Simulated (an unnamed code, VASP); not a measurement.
# NiO: VASP beside the unnamed code, part 2 of 2

One calculation is typed for both programs; each brings its own data sets and cutoff. How far apart do they land?

VASP 6.6.1 and the unnamed code.

So far. Step 2 (unnamed code: single point, PBEsol): The run ends at a pressure of -8.39 GPa.

## 3. VASP: single point, PBEsol (continued)

Level of this step: PBEsol, spin-polarised from an antiferromagnetic start; plane waves and PAW (Ni, O) (VASP).

Numbers of over 12 decimals in the logs are rounded to 6 here.

Parts of OUTCAR (step 3):

```text
ion  position               nearest neighbor table
   1  0.000  0.000  0.000-   4 2.09   3 2.09   4 2.09   3 2.09   4 2.09   3 2.09   2 2.95   2 2.95
                             2 2.95   2 2.95   2 2.95   2 2.95
   2  0.000  0.000  0.500-   3 2.09   3 2.09   4 2.09   3 2.09   4 2.09   4 2.09   1 2.95   1 2.95
                             1 2.95   1 2.95   1 2.95   1 2.95
   3  0.500  0.500  0.250-   1 2.09   1 2.09   2 2.09   1 2.09   2 2.09   2 2.09
   4  0.500  0.500  0.750-   2 2.09   1 2.09   2 2.09   1 2.09   2 2.09   1 2.09

  LATTYP: Found a trigonal (rhomboedric) cell.
 ALAT       =     5.1158818023
 COS(alpha) =     0.8333333333

 Subroutine GETGRP returns: Found 12 space group operations
 (whereof 12 operations were pure point group operations)

The static configuration has the point symmetry D_3d.

 Found     65 irreducible k-points:

   k-points           NKPTS =     65   k-points in BZ     NKDIM =     65   number of bands    NBANDS=     24

   dimension x,y,z NGX =    24 NGY =   24 NGZ =   48
   dimension x,y,z NGXF=    48 NGYF=   48 NGZF=   96

   ENCUT  =  520.0 eV  38.22 Ry    6.18 a.u.   5.49  5.49 10.98*2*pi/ulx,y,z

   NELECT =      32.0000    total number of electrons

 k-points in reciprocal lattice and weights: Automatic mesh
   0.00000000  0.00000000  0.00000000       0.002
   0.12500000  0.00000000  0.00000000       0.012
   0.25000000  0.00000000  0.00000000       0.012
   0.37500000  0.00000000  0.00000000       0.012
   0.50000000  0.00000000  0.00000000       0.006
   0.12500000  0.12500000  0.00000000       0.012
   0.25000000  0.12500000  0.00000000       0.023
   0.37500000  0.12500000  0.00000000       0.023
   0.50000000  0.12500000  0.00000000       0.023
[...]
0.00000000  0.00000000  0.50000000       0.002
   0.50000000  0.00000000  0.50000000       0.006

 average (electrostatic) potential at core
       1 -83.6135       2 -83.6135       3 -68.3407       4 -68.3407

 E-fermi :   7.5652

 spin component 1
 k-point     1 :       0.0000    0.0000    0.0000
  band No.  band energies     occupation
    ...
     12       5.7062      1.00000
     13       5.7063      1.00000
     14       6.6775      1.00000
     15       6.6775      1.00000
     16       6.9689      1.00000
     17       9.1813      0.00000
     18       9.1814      0.00000
     19       9.3289      0.00000
     20      13.2490      0.00000
     21      17.8280      0.00000
    ...

 k-point     2 :       0.1250    0.0000    0.0000
  band No.  band energies     occupation
    ...
     12       6.2343      1.00000
     13       6.3439      1.00000
     14       6.6618      1.00000
     15       6.8815      1.00000
     16       6.9624      1.00000
     17       8.8056      0.00000
     18       8.8949      0.00000
     19      10.3444      0.00000
     20      14.1591      0.00000
     21      17.6289      0.00000
    ...

 k-point     3 :       0.2500    0.0000    0.0000
  band No.  band energies     occupation
    ...
     12       6.4157      1.00000
     13       6.5139      1.00000
     14       6.8242      1.00000
     15       7.1248      1.00000
     16       7.2621      1.00000
     17       8.5730      0.00000
     18       8.5971      0.00000
     19      12.0494      0.00000
     20      15.2749      0.00000
     21      17.5320      0.00000
    ...

 k-point     4 :       0.3750    0.0000    0.0000
  band No.  band energies     occupation
    ...
     12       6.4020      1.00000
     13       6.4797      1.00000
     14       6.8149      1.00000
     15       7.0615      1.00000
     16       7.1008      1.00000
     17       8.9781      0.00000
     18       9.0448      0.00000
     19      13.0981      0.00000
     20      14.5345      0.00000
     21      18.1869      0.00000
    ...

 k-point     5 :       0.5000    0.0000    0.0000
  band No.  band energies     occupation
    ...
     12       6.3032      1.00000
     13       6.4663      1.00000
     14       6.8341      1.00000
     15       7.0489      1.00000
     16       7.1721      1.00000
     17       9.2244      0.00000
     18       9.2894      0.00000
     19      13.2519      0.00000
     20      13.9796      0.00000
     21      17.8257      0.00000
    ...

 k-point     6 :       0.1250    0.1250    0.0000
  band No.  band energies     occupation
    ...
     12       5.9699      1.00000
     13       6.2497      1.00000
     14       6.6767      1.00000
     15       6.8369      1.00000
     16       6.9331      1.00000
     17       8.4507      0.00000
     18       9.1519      0.00000
     19      10.7984      0.00000
     20      14.0616      0.00000
     21      17.8301      0.00000
    ...

  Total       -1.9646160     -1.9646160     -1.9646160     -0.0679012      0.0679012      0.0679012
  in kB      -86.3761093    -86.3761093    -86.3761093     -2.9853374      2.9853374      2.9853374
  external PRESSURE =     -86.3761093 kB  Pullay stress =       0.0000000 kB

  energy-cutoff  :      520.00
  volume of cell :       36.44
      direct lattice vectors                 reciprocal lattice vectors
     0.000000000  2.088550000  2.088550000    -0.239400541  0.239400541  0.239400541
     2.088550000  0.000000000  2.088550000     0.239400541 -0.239400541  0.239400541
     4.177100000  4.177100000  0.000000000     0.119700271  0.119700271 -0.119700271

 POSITION                                       TOTAL-FORCE (eV/Angst)
 -----------------------------------------------------------------------------------
      0.00000      0.00000      0.00000         0.000000     -0.000000      0.000000
      2.08855      2.08855      0.00000         0.000000      0.000000      0.000000
      2.08855      2.08855      2.08855        -0.000000      0.000000     -0.000000
      4.17710      4.17710      2.08855         0.000000     -0.000000     -0.000000
 -----------------------------------------------------------------------------------
    total drift:                                0.000000     -0.000000     -0.000000

  FREE ENERGIE OF THE ION-ELECTRON SYSTEM (eV)
  ---------------------------------------------------
  free  energy   TOTEN  =       -25.2664006219 eV

  energy  without entropy=      -25.2664006219  energy(sigma->0) =      -25.26640062

 total charge
# of ion       s       p       d       tot
------------------------------------------
    1        0.333   0.406   8.277   9.017
    2        0.333   0.406   8.277   9.017
    3        1.557   3.380   0.000   4.938
    4        1.557   3.380   0.000   4.938
--------------------------------------------------
tot          3.781   7.573  16.554  27.909

 magnetization (x)
# of ion       s       p       d       tot
------------------------------------------
    1       -0.010  -0.014   1.315   1.291
    2        0.010   0.014  -1.315  -1.291
    3        0.000   0.000   0.000   0.000
    4        0.000   0.000   0.000   0.000
--------------------------------------------------
tot          0.000   0.000   0.000   0.000

[... 1 further part left out ...]
```

The magnetic state follows from one typed start and may not be the lowest. The gap is read on the k-mesh alone, so it is an upper bound where the band edges lie off the mesh. The PAW data sets were made with PBE, which is usual practice but a small mismatch for other functionals.

## 4. Side by side

Known differences besides the PAW data sets themselves: the data sets hold 48 valence electrons in the unnamed code (default PAW (the set named soft_2) files) and 32 in VASP; the cutoff is 420 eV in the unnamed code and 520 eV in VASP; the unnamed code makes its cores anew for this functional, VASP keeps those of its PBE data sets; site moments are counted in spheres of each program's own size. Total energies have different zeros and are not compared.

Compared:

| quantity | unnamed code | VASP | difference |
| --- | --- | --- | --- |
| pressure (GPa) | -8.39 | -8.64 | +0.25 |
| gap on the k mesh (eV) | 0.742 | 0.718 | +0.024 |
| moment on Ni1 (μB) | 1.32 | 1.29 | +0.03 |
| moment on Ni2 (μB) | -1.32 | -1.29 | -0.03 |

The unnamed code's pressure holds a Pulay correction of 0.75 GPa; VASP's holds none.

## 5. Outcome

```
difference in gap on the k mesh (single point, PBEsol) : 0.024 eV
```

What this shows: The difference in gap on the k mesh is 0.024 eV (single point, PBEsol), within the 0.08 eV picked in this series as the mark of a large difference. How closely two codes agree says nothing of how well the functional describes the real material.

[Lines on the potential files, build, host, timing and source positions are cut from VASP's logs without a mark.]

[Logs are printed without paths, hosts, clocks, repeated set-up lines and the standing remarks that a program may print on its own settings, such as how far it seeks lower states.]

[Hosts, paths, dates, database ids (printed as entryN), source tags and the programs' standing remarks are cut or masked in the printed files.]
